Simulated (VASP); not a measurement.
# Mn3InC: the relaxed cell at several levels

Aim: relax Mn3InC at several levels and hold each cell against experiment. The levels: LDA, PBEsol, r2SCAN, r2SCAN + rVV10, optB86b-vdW, rev-vdW-DF2 and vdW-DF-cx. The start is a computed cell from the Materials Project.

Method: LDA, DFT+U (Mn d 4 eV), spin-polarised from a ferromagnetic start; plane waves and PAW (Mn_pv, In_d, C), in the first sound run; inputs show where later runs differ, in VASP 6.6.1.

**Measured values to reproduce.**

For Mn3InC, cubic antiperovskite (solid-state reaction polycrystal, 300 K), “Absence of first order magnetic transition, a curious case of Mn3InC” (2019, arxiv:1902.06396) gives, by neutron powder diffraction, Rietveld: lattice constant a (cubic a from neutron diffraction) 3.9924 Å [room-temperature value; refined In occupancy only about 0.79; XRD gives a larger a …].

### 1. The structure

It takes space group Pm-3m (No. 221, cubic). Conventional cell: a = 3.949 Å, b = 3.949 Å, c = 3.949 Å, α = 90.00°, β = 90.00°, γ = 90.00°. Mn has 2 C at 1.97 Å and 8 Mn at 2.79 Å and 4 In at 2.79 Å nearest. Nearest to In lie 12 Mn at 2.79 Å. Nearest to C lie 6 Mn at 1.97 Å. Farther neighbours are not listed.

### 2. Magnetic order: ferromagnetic

The properties of a magnet depend on its order, so a few collinear patterns are compared first on the cell as listed, beginning with all moments parallel. LDA, the lowest rung, knows the local density alone. A Hubbard U penalises fractional filling of the localised shell, which semilocal functionals favour.

The input, INCAR:

```
SYSTEM = Mn3InC
PREC = Accurate
ENCUT = 520
EDIFF = 1E-06
NELM = 100
ISMEAR = -1
SIGMA = 0.05
LREAL = .FALSE.
ALGO = Normal
GGA = CA
NBANDS = 44
ISPIN = 2
MAGMOM = 4 4 4 0 0
LDAU = .TRUE.
LDAUTYPE = 2
LDAUL = 2 -1 -1
LDAUU = 4 0 0
LDAUJ = 0 0 0
LDAUPRINT = 1
LASPH = .TRUE.
LMAXMIX = 4
LORBIT = 11
LWAVE = .FALSE.
LCHARG = .FALSE.
KPAR = 8
ISIF = 2
```

The input, POSCAR:

```
Mn3InC
1.0
    3.9486650000      0.0000000000      0.0000000000
    0.0000000000      3.9486650000      0.0000000000
    0.0000000000      0.0000000000      3.9486650000
Mn In C
3 1 1
Direct
    0.5000000000      0.0000000000      0.0000000000
    0.0000000000      0.0000000000      0.5000000000
    0.0000000000      0.5000000000      0.0000000000
    0.5000000000      0.5000000000      0.5000000000
    0.0000000000      0.0000000000      0.0000000000
```

The input, KPOINTS:

```
Automatic mesh
0
Gamma
6 6 6
0 0 0
```

The projector-augmented-wave data sets are Mn_pv, In_d and C (PBE family, release 64).

The run is started by

```bash
$ mpirun -np 8 vasp_std
```

What it wrote:

```text
[banner, memory and clock lines left out]
running    8 mpi-ranks, on    1 nodes
 distrk:  each k-point on    1 cores,    8 groups
 distr:  one band on    1 cores,    1 groups

 POSCAR found type information on POSCAR MnInC
 POSCAR found :  3 types and       5 ions
|                                                                             |
|           W    W    AA    RRRRR   N    N  II  N    N   GGGG   !!!           |
|           W    W   A  A   R    R  NN   N  II  NN   N  G    G  !!!           |
|           W    W  A    A  R    R  N N  N  II  N N  N  G       !!!           |
|           W WW W  AAAAAA  RRRRR   N  N N  II  N  N N  G  GGG   !            |
|           WW  WW  A    A  R   R   N   NN  II  N   NN  G    G                |
|           W    W  A    A  R    R  N    N  II  N    N   GGGG   !!!           |
|                                                                             |
|     For optimal performance we recommend to set                             |
|       NCORE = 2 up to number-of-cores-per-socket                            |
|     NCORE specifies how many cores store one orbital (NPAR=cpu/NCORE).      |
|     This setting can greatly improve the performance of VASP for DFT.       |
|     The default, NCORE=1 might be grossly inefficient on modern             |
|     multi-core architectures or massively parallel machines. Do your        |
|     Unfortunately you need to use the default for GW and RPA                |
|     calculations (for HF NCORE is supported but not extensively tested      |
|     yet).                                                                   |
|                                                                             |

|                                                                             |
|               ----> ADVICE to this user running VASP <----                  |
|                                                                             |
|     You enforced a specific xc type in the INCAR file but a different       |
|     [... a line on the potential file left out ...]
|     I HOPE YOU KNOW WHAT YOU ARE DOING!                                     |
|                                                                             |

 LDA part: xc-table for (Slater(with rela. corr.)+CA(PZ))
 , standard interpolation
 POSCAR, INCAR and KPOINTS ok, starting setup
 FFT: planning ... GRIDC
 FFT: planning ... GRID_SOFT
 FFT: planning ... GRID
 WAVECAR not read
 entering main loop
       N       E                     dE             d eps       ncg     rms          rms(c)
DAV:   1     0.672286860461E+03    0.67229E+03   -0.29638E+04  3552   0.183E+03
DAV:   2     0.255661586057E+02   -0.64672E+03   -0.60993E+03  3520   0.501E+02
DAV:   3    -0.359366226002E+02   -0.61503E+02   -0.58262E+02  3696   0.162E+02
DAV:   4    -0.383265031751E+02   -0.23899E+01   -0.23648E+01  3876   0.306E+01
DAV:   5    -0.383972596609E+02   -0.70756E-01   -0.70731E-01  4424   0.584E+00    0.303E+01
DAV:   6    -0.339873249596E+02    0.44099E+01   -0.24648E+01  4128   0.498E+01    0.173E+01
DAV:   7    -0.338812264632E+02    0.10610E+00   -0.59959E+00  3812   0.225E+01    0.103E+01
DAV:   8    -0.339063205156E+02   -0.25094E-01   -0.36173E-01  3972   0.299E+00    0.547E+00
DAV:   9    -0.338671817551E+02    0.39139E-01   -0.45964E-02  4196   0.152E+00    0.179E+00
DAV:  10    -0.338651705900E+02    0.20112E-02   -0.67628E-03  4088   0.622E-01    0.666E-01
DAV:  11    -0.338654467558E+02   -0.27617E-03   -0.14936E-03  4052   0.261E-01    0.326E-01
DAV:  12    -0.338654078395E+02    0.38916E-04   -0.15198E-04  4744   0.784E-02    0.144E-01
DAV:  13    -0.338654312674E+02   -0.23428E-04   -0.99845E-05  4316   0.684E-02    0.372E-02
DAV:  14    -0.338654305914E+02    0.67591E-06   -0.11265E-05  3840   0.229E-02    0.128E-02
DAV:  15    -0.338654307540E+02   -0.16252E-06   -0.18566E-06  3244   0.708E-03
   1 F= -.33865431E+02 E0= -.33857394E+02  d E =-.160741E-01  mag=    10.1480
```

It took 28 s on 8 MPI ranks of AMD EPYC 7R43, shared host; peak memory 1.6 GiB.

The logs omit lines about the potential files and the build; timing stands in the text.

OUTCAR, selected parts (step 2):

```text
ion  position               nearest neighbor table
   1  0.500  0.000  0.000-   5 1.97   5 1.97   4 2.79   2 2.79   2 2.79   4 2.79   3 2.79   4 2.79
                             4 2.79   2 2.79   3 2.79   3 2.79   2 2.79   3 2.79
   2  0.000  0.000  0.500-   5 1.97   5 1.97   4 2.79   1 2.79   1 2.79   3 2.79   3 2.79   3 2.79
                             4 2.79   3 2.79   1 2.79   4 2.79   1 2.79   4 2.79
   3  0.000  0.500  0.000-   5 1.97   5 1.97   4 2.79   1 2.79   2 2.79   4 2.79   1 2.79   2 2.79
                             2 2.79   2 2.79   1 2.79   4 2.79   4 2.79   1 2.79
   4  0.500  0.500  0.500-   1 2.79   2 2.79   3 2.79   1 2.79   3 2.79   1 2.79   2 2.79   1 2.79
                             2 2.79   3 2.79   3 2.79   2 2.79
   5  0.000  0.000  0.000-   1 1.97   2 1.97   3 1.97   2 1.97   3 1.97   1 1.97

  LATTYP: Found a simple cubic cell.
 ALAT       =     3.9486650000

 Subroutine GETGRP returns: Found 48 space group operations
 (whereof 48 operations were pure point group operations)

The static configuration has the point symmetry O_h .

 Found     20 irreducible k-points:

   k-points           NKPTS =     20   k-points in BZ     NKDIM =     20   number of bands    NBANDS=     44

   dimension x,y,z NGX =    30 NGY =   30 NGZ =   30
   dimension x,y,z NGXF=    60 NGYF=   60 NGZF=   60

   ENCUT  =  520.0 eV  38.22 Ry    6.18 a.u.   7.34  7.34  7.34*2*pi/ulx,y,z

   NELECT =      56.0000    total number of electrons

 k-points in reciprocal lattice and weights: Automatic mesh
   0.00000000  0.00000000  0.00000000       0.005
   0.16666667  0.00000000  0.00000000       0.028
   0.33333333  0.00000000  0.00000000       0.028
   0.50000000  0.00000000  0.00000000       0.014
   0.16666667  0.16666667  0.00000000       0.056
   0.33333333  0.16666667  0.00000000       0.111
   0.50000000  0.16666667  0.00000000       0.056
   0.33333333  0.33333333  0.00000000       0.056
   0.50000000  0.33333333  0.00000000       0.056
[...]
0.50000000  0.50000000  0.33333333       0.028
   0.50000000  0.50000000  0.50000000       0.005

atom =   1  type =  1  l = 2

 onsite density matrix

spin component  1

  0.8940 -0.0000  0.0000 -0.0000 -0.0000
 -0.0000  0.8788 -0.0000  0.0000 -0.0000
  0.0000 -0.0000  0.8708 -0.0000  0.0635
 -0.0000  0.0000 -0.0000  0.8940 -0.0000
 -0.0000 -0.0000  0.0635 -0.0000  0.7975

spin component  2

  0.1781  0.0000 -0.0000  0.0000  0.0000
  0.0000  0.1436  0.0000  0.0000  0.0000
 -0.0000  0.0000  0.1324  0.0000 -0.0722
  0.0000  0.0000  0.0000  0.1781  0.0000
  0.0000  0.0000 -0.0722  0.0000  0.2158

 occupancies and eigenvectors

  o =  0.0907  v =  0.0000  0.0000  0.0000  0.0000  0.0000 -0.0000 -0.0000  0.8660 -0.0000  0.5000      0.0000  0.0000  0.0000  0.0000  0.0000  0.0000  0.0000  0.0000  0.0000  0.0000
  o =  0.1436  v =  0.0000  0.0000  0.0000  0.0000  0.0000 -0.0000  1.0000  0.0000 -0.0000 -0.0000      0.0000  0.0000  0.0000  0.0000  0.0000  0.0000  0.0000  0.0000  0.0000  0.0000
  o =  0.1781  v =  0.0000  0.0000  0.0000  0.0000  0.0000 -1.0000 -0.0000 -0.0000  0.0064  0.0000      0.0000  0.0000  0.0000  0.0000  0.0000  0.0000  0.0000  0.0000  0.0000  0.0000
  o =  0.1781  v =  0.0000  0.0000  0.0000  0.0000  0.0000 -0.0064 -0.0000 -0.0000 -1.0000 -0.0000      0.0000  0.0000  0.0000  0.0000  0.0000  0.0000  0.0000  0.0000  0.0000  0.0000
  o =  0.2575  v =  0.0000  0.0000  0.0000  0.0000  0.0000 -0.0000 -0.0000  0.5000  0.0000 -0.8660      0.0000  0.0000  0.0000  0.0000  0.0000  0.0000  0.0000  0.0000  0.0000  0.0000
  o =  0.7608  v =  0.0000  0.0000  0.5000 -0.0000 -0.8660  0.0000  0.0000  0.0000  0.0000  0.0000      0.0000  0.0000  0.0000  0.0000  0.0000  0.0000  0.0000  0.0000  0.0000  0.0000
  o =  0.8788  v =  0.0000 -1.0000 -0.0000  0.0000 -0.0000  0.0000  0.0000  0.0000  0.0000  0.0000      0.0000  0.0000  0.0000  0.0000  0.0000  0.0000  0.0000  0.0000  0.0000  0.0000
  o =  0.8940  v =  0.0000 -0.0000  0.0000 -1.0000  0.0000  0.0000  0.0000  0.0000  0.0000  0.0000      0.0000  0.0000  0.0000  0.0000  0.0000  0.0000  0.0000  0.0000  0.0000  0.0000
  o =  0.8940  v =  1.0000  0.0000  0.0000  0.0000  0.0000  0.0000  0.0000  0.0000  0.0000  0.0000      0.0000  0.0000  0.0000  0.0000  0.0000  0.0000  0.0000  0.0000  0.0000  0.0000
  o =  0.9075  v =  0.0000  0.0000 -0.8660 -0.0000 -0.5000  0.0000  0.0000  0.0000  0.0000  0.0000      0.0000  0.0000  0.0000  0.0000  0.0000  0.0000  0.0000  0.0000  0.0000  0.0000

atom =   2  type =  1  l = 2

 onsite density matrix

spin component  1

  0.8788 -0.0000  0.0000  0.0000 -0.0000
 -0.0000  0.8940 -0.0000 -0.0000  0.0000
  0.0000 -0.0000  0.7608 -0.0000 -0.0000
  0.0000 -0.0000 -0.0000  0.8940 -0.0000
 -0.0000  0.0000 -0.0000 -0.0000  0.9075

spin component  2

  0.1436  0.0000 -0.0000 -0.0000 -0.0000
  0.0000  0.1781  0.0000  0.0000 -0.0000
 -0.0000  0.0000  0.2575  0.0000 -0.0000
 -0.0000  0.0000  0.0000  0.1781  0.0000
 -0.0000 -0.0000 -0.0000  0.0000  0.0907

 occupancies and eigenvectors

  o =  0.0907  v =  0.0000  0.0000  0.0000  0.0000  0.0000  0.0000  0.0000 -0.0000  0.0000 -1.0000      0.0000  0.0000  0.0000  0.0000  0.0000  0.0000  0.0000  0.0000  0.0000  0.0000
  o =  0.1436  v =  0.0000  0.0000  0.0000  0.0000  0.0000  1.0000  0.0000  0.0000  0.0000  0.0000      0.0000  0.0000  0.0000  0.0000  0.0000  0.0000  0.0000  0.0000  0.0000  0.0000
  o =  0.1781  v =  0.0000  0.0000  0.0000  0.0000  0.0000  0.0000  0.0021  0.0000 -1.0000 -0.0000      0.0000  0.0000  0.0000  0.0000  0.0000  0.0000  0.0000  0.0000  0.0000  0.0000
  o =  0.1781  v =  0.0000  0.0000  0.0000  0.0000  0.0000  0.0000  1.0000 -0.0000  0.0021  0.0000      0.0000  0.0000  0.0000  0.0000  0.0000  0.0000  0.0000  0.0000  0.0000  0.0000
  o =  0.2575  v =  0.0000  0.0000  0.0000  0.0000  0.0000  0.0000 -0.0000 -1.0000 -0.0000  0.0000      0.0000  0.0000  0.0000  0.0000  0.0000  0.0000  0.0000  0.0000  0.0000  0.0000
  o =  0.7608  v =  0.0000 -0.0000  1.0000  0.0000  0.0000  0.0000  0.0000  0.0000  0.0000  0.0000      0.0000  0.0000  0.0000  0.0000  0.0000  0.0000  0.0000  0.0000  0.0000  0.0000
  o =  0.8788  v =  1.0000  0.0000  0.0000  0.0000  0.0000  0.0000  0.0000  0.0000  0.0000  0.0000      0.0000  0.0000  0.0000  0.0000  0.0000  0.0000  0.0000  0.0000  0.0000  0.0000
  o =  0.8940  v =  0.0000  0.9765  0.0000 -0.2155  0.0000  0.0000  0.0000  0.0000  0.0000  0.0000      0.0000  0.0000  0.0000  0.0000  0.0000  0.0000  0.0000  0.0000  0.0000  0.0000
  o =  0.8940  v =  0.0000  0.2155 -0.0000  0.9765  0.0000  0.0000  0.0000  0.0000  0.0000  0.0000      0.0000  0.0000  0.0000  0.0000  0.0000  0.0000  0.0000  0.0000  0.0000  0.0000
  o =  0.9075  v =  0.0000 -0.0000 -0.0000 -0.0000  1.0000  0.0000  0.0000  0.0000  0.0000  0.0000      0.0000  0.0000  0.0000  0.0000  0.0000  0.0000  0.0000  0.0000  0.0000  0.0000

atom =   3  type =  1  l = 2

 onsite density matrix

spin component  1

  0.8940 -0.0000 -0.0000 -0.0000  0.0000
 -0.0000  0.8940 -0.0000  0.0000  0.0000
 -0.0000 -0.0000  0.8708 -0.0000 -0.0635
 -0.0000  0.0000 -0.0000  0.8788  0.0000
  0.0000  0.0000 -0.0635  0.0000  0.7975

spin component  2

  0.1781  0.0000  0.0000  0.0000 -0.0000
  0.0000  0.1781  0.0000  0.0000 -0.0000
  0.0000  0.0000  0.1324  0.0000  0.0722
  0.0000  0.0000  0.0000  0.1436 -0.0000
 -0.0000 -0.0000  0.0722 -0.0000  0.2158

 occupancies and eigenvectors

  o =  0.0907  v =  0.0000  0.0000  0.0000  0.0000  0.0000  0.0000 -0.0000 -0.8660  0.0000  0.5000      0.0000  0.0000  0.0000  0.0000  0.0000  0.0000  0.0000  0.0000  0.0000  0.0000
  o =  0.1436  v =  0.0000  0.0000  0.0000  0.0000  0.0000  0.0000 -0.0000  0.0000  1.0000 -0.0000      0.0000  0.0000  0.0000  0.0000  0.0000  0.0000  0.0000  0.0000  0.0000  0.0000
  o =  0.1781  v =  0.0000  0.0000  0.0000  0.0000  0.0000  0.0000 -1.0000  0.0000 -0.0000  0.0000      0.0000  0.0000  0.0000  0.0000  0.0000  0.0000  0.0000  0.0000  0.0000  0.0000
  o =  0.1781  v =  0.0000  0.0000  0.0000  0.0000  0.0000  1.0000  0.0000  0.0000  0.0000  0.0000      0.0000  0.0000  0.0000  0.0000  0.0000  0.0000  0.0000  0.0000  0.0000  0.0000
  o =  0.2575  v =  0.0000  0.0000  0.0000  0.0000  0.0000  0.0000  0.0000  0.5000 -0.0000  0.8660      0.0000  0.0000  0.0000  0.0000  0.0000  0.0000  0.0000  0.0000  0.0000  0.0000
  o =  0.7608  v =  0.0000  0.0000 -0.5000 -0.0000 -0.8660  0.0000  0.0000  0.0000  0.0000  0.0000      0.0000  0.0000  0.0000  0.0000  0.0000  0.0000  0.0000  0.0000  0.0000  0.0000
  o =  0.8788  v =  0.0000  0.0000  0.0000 -1.0000 -0.0000  0.0000  0.0000  0.0000  0.0000  0.0000      0.0000  0.0000  0.0000  0.0000  0.0000  0.0000  0.0000  0.0000  0.0000  0.0000
  o =  0.8940  v =  1.0000  0.0000  0.0000  0.0000  0.0000  0.0000  0.0000  0.0000  0.0000  0.0000      0.0000  0.0000  0.0000  0.0000  0.0000  0.0000  0.0000  0.0000  0.0000  0.0000
  o =  0.8940  v =  0.0000 -1.0000 -0.0000 -0.0000 -0.0000  0.0000  0.0000  0.0000  0.0000  0.0000      0.0000  0.0000  0.0000  0.0000  0.0000  0.0000  0.0000  0.0000  0.0000  0.0000
  o =  0.9075  v =  0.0000 -0.0000  0.8660  0.0000 -0.5000  0.0000  0.0000  0.0000  0.0000  0.0000      0.0000  0.0000  0.0000  0.0000  0.0000  0.0000  0.0000  0.0000  0.0000  0.0000

 average (electrostatic) potential at core
       1 -64.0578       2 -64.0578       3 -64.0578       4 -90.9521       5 -44.4724

 E-fermi :  10.3922

 spin component 1
 k-point     1 :       0.0000    0.0000    0.0000
  band No.  band energies     occupation
    ...
     29       7.3099      1.00000
     30       7.3460      1.00000
     31       7.6569      1.00000
     32       7.6569      1.00000
     33       7.6569      1.00000
     34      11.8279      0.00000
     35      12.7872      0.00000
     36      12.7872      0.00000
     37      12.7872      0.00000
     38      14.9991      0.00000
    ...

 k-point     2 :       0.1667    0.0000    0.0000
  band No.  band energies     occupation
    ...
     29       7.3106      1.00000
     30       7.3111      1.00000
     31       7.6572      1.00000
     32       8.2303      1.00000
     33       8.2303      1.00000
     34      11.8231      0.00000
     35      12.5909      0.00000
     36      12.9831      0.00000
     37      12.9831      0.00000
     38      15.0758      0.00000
    ...

 k-point     3 :       0.3333    0.0000    0.0000
  band No.  band energies     occupation
    ...
     29       6.9308      1.00000
     30       7.3117      1.00000
     31       7.6577      1.00000
     32       9.1309      1.00000
     33       9.1309      1.00000
     34      11.9532      0.00000
     35      12.4713      0.00000
     36      13.2896      0.00000
     37      13.2896      0.00000
     38      15.3364      0.00000
    ...

 k-point     4 :       0.5000    0.0000    0.0000
  band No.  band energies     occupation
    ...
     29       6.6924      1.00000
     30       7.3120      1.00000
     31       7.6580      1.00000
     32       9.5617      1.00000
     33       9.5617      1.00000
     34      12.0256      0.00000
     35      12.4357      0.00000
     36      13.3699      0.00000
     37      13.3699      0.00000
     38      15.6604      0.00000
    ...

 k-point     5 :       0.1667    0.1667    0.0000
  band No.  band energies     occupation
    ...
     29       7.1587      1.00000
     30       7.5125      1.00000
     31       7.5363      1.00000
     32       8.3240      1.00000
     33       8.7275      1.00000
     34      11.4252      0.00000
     35      12.8087      0.00000
     36      13.0545      0.00000
     37      13.2067      0.00000
     38      15.8604      0.00000
    ...

 k-point     6 :       0.3333    0.1667    0.0000
  band No.  band energies     occupation
    ...
     29       6.8388      1.00000
     30       7.3263      1.00000
     31       7.4292      1.00000
     32       8.8279      1.00000
     33       9.5198      1.00000
     34      11.0126      0.00000
     35      12.9336      0.00000
     36      13.4106      0.00000
     37      13.5984      0.00000
     38      16.4325      0.00000
    ...

  Total        5.1943577      5.1943577      5.1943577      0.0000000      0.0000000      0.0000000
  in kB      135.1735017    135.1735017    135.1735017      0.0000000      0.0000000      0.0000000
  external PRESSURE =     135.1735017 kB  Pullay stress =       0.0000000 kB

  energy-cutoff  :      520.00
  volume of cell :       61.57
      direct lattice vectors                 reciprocal lattice vectors
     3.948665000  0.000000000  0.000000000     0.253250149  0.000000000  0.000000000
     0.000000000  3.948665000  0.000000000     0.000000000  0.253250149  0.000000000
     0.000000000  0.000000000  3.948665000     0.000000000  0.000000000  0.253250149

 POSITION                                       TOTAL-FORCE (eV/Angst)
 -----------------------------------------------------------------------------------
      1.97433      0.00000      0.00000         0.000000      0.000000      0.000000
      0.00000      0.00000      1.97433         0.000000      0.000000      0.000000
      0.00000      1.97433      0.00000         0.000000      0.000000      0.000000
      1.97433      1.97433      1.97433         0.000000      0.000000      0.000000
      0.00000      0.00000      0.00000         0.000000      0.000000      0.000000
 -----------------------------------------------------------------------------------
    total drift:                                0.000000     -0.000000      0.000000

  FREE ENERGIE OF THE ION-ELECTRON SYSTEM (eV)
  ---------------------------------------------------
  free  energy   TOTEN  =       -33.8654307540 eV

  energy  without entropy=      -33.8493566447  energy(sigma->0) =      -33.85739370

 total charge
# of ion       s       p       d       tot
------------------------------------------
    1        0.320   6.367   5.152  11.840
    2        0.320   6.367   5.152  11.840
    3        0.320   6.367   5.152  11.840
    4        0.872   0.989   9.878  11.739
    5        0.866   1.600   0.000   2.466
--------------------------------------------------
tot          2.699  21.690  25.336  49.725

 magnetization (x)
# of ion       s       p       d       tot
------------------------------------------
    1        0.008   0.016   3.480   3.505
    2        0.008   0.016   3.480   3.505
    3        0.008   0.016   3.480   3.505
    4       -0.065  -0.199   0.018  -0.246
    5       -0.032  -0.165   0.000  -0.198
--------------------------------------------------
tot         -0.073  -0.315  10.459  10.071

[... 6 further parts left out ...]
```

The k-mesh is coarse for a metal. A U on the itinerant d states of such a compound is hard to justify; it moves the bands at the Fermi level and favours large moments. The PAW data sets were made with PBE, though LDA sets exist; this is a small mismatch. At this level the cell is under a pressure of 13.5 GPa, so at these settings it is away from equilibrium.

Numbers from this step:

* SCF cycles: 15
* electrons: 56
* bands: 44
* irreducible k-points: 20
* symmetry operations: 48
* free energy (TOTEN): -33.87 eV
* energy at zero smearing: -33.86 eV
* Fermi energy: 10.39 eV
* pressure: 13.52 GPa
* moment of the cell, from the last line of the log: 10.15 μB
* metallic: yes

Spin moment in the PAW sphere by atom:

| atom | spin moment in the PAW sphere (μB) |
| --- | --- |
| Mn1 | 3.50 |
| Mn2 | 3.50 |
| Mn3 | 3.50 |
| In4 | -0.25 |
| C5 | -0.20 |

The run ends ferromagnetic with a largest moment of 3.50 μB, and the mesh shows no gap.

(Continued in part 2 of 8.)

[Lines on the potential files, build, host, timing and source positions are cut from VASP's logs without a mark.]

[Logs are printed without paths, hosts, clocks, repeated set-up lines and the standing remarks that a program may print on its own settings, such as how far it seeks lower states.]

[Hosts, paths, dates, database ids (printed as entryN), source tags and the programs' standing remarks are cut or masked in the printed files.]

[A measured line is paired with the nearest computed mode of its activity, which favours agreement.]

[In band tables of VASP the shares of atoms and orbitals are scaled to a sum of 1 inside the atoms' spheres.]
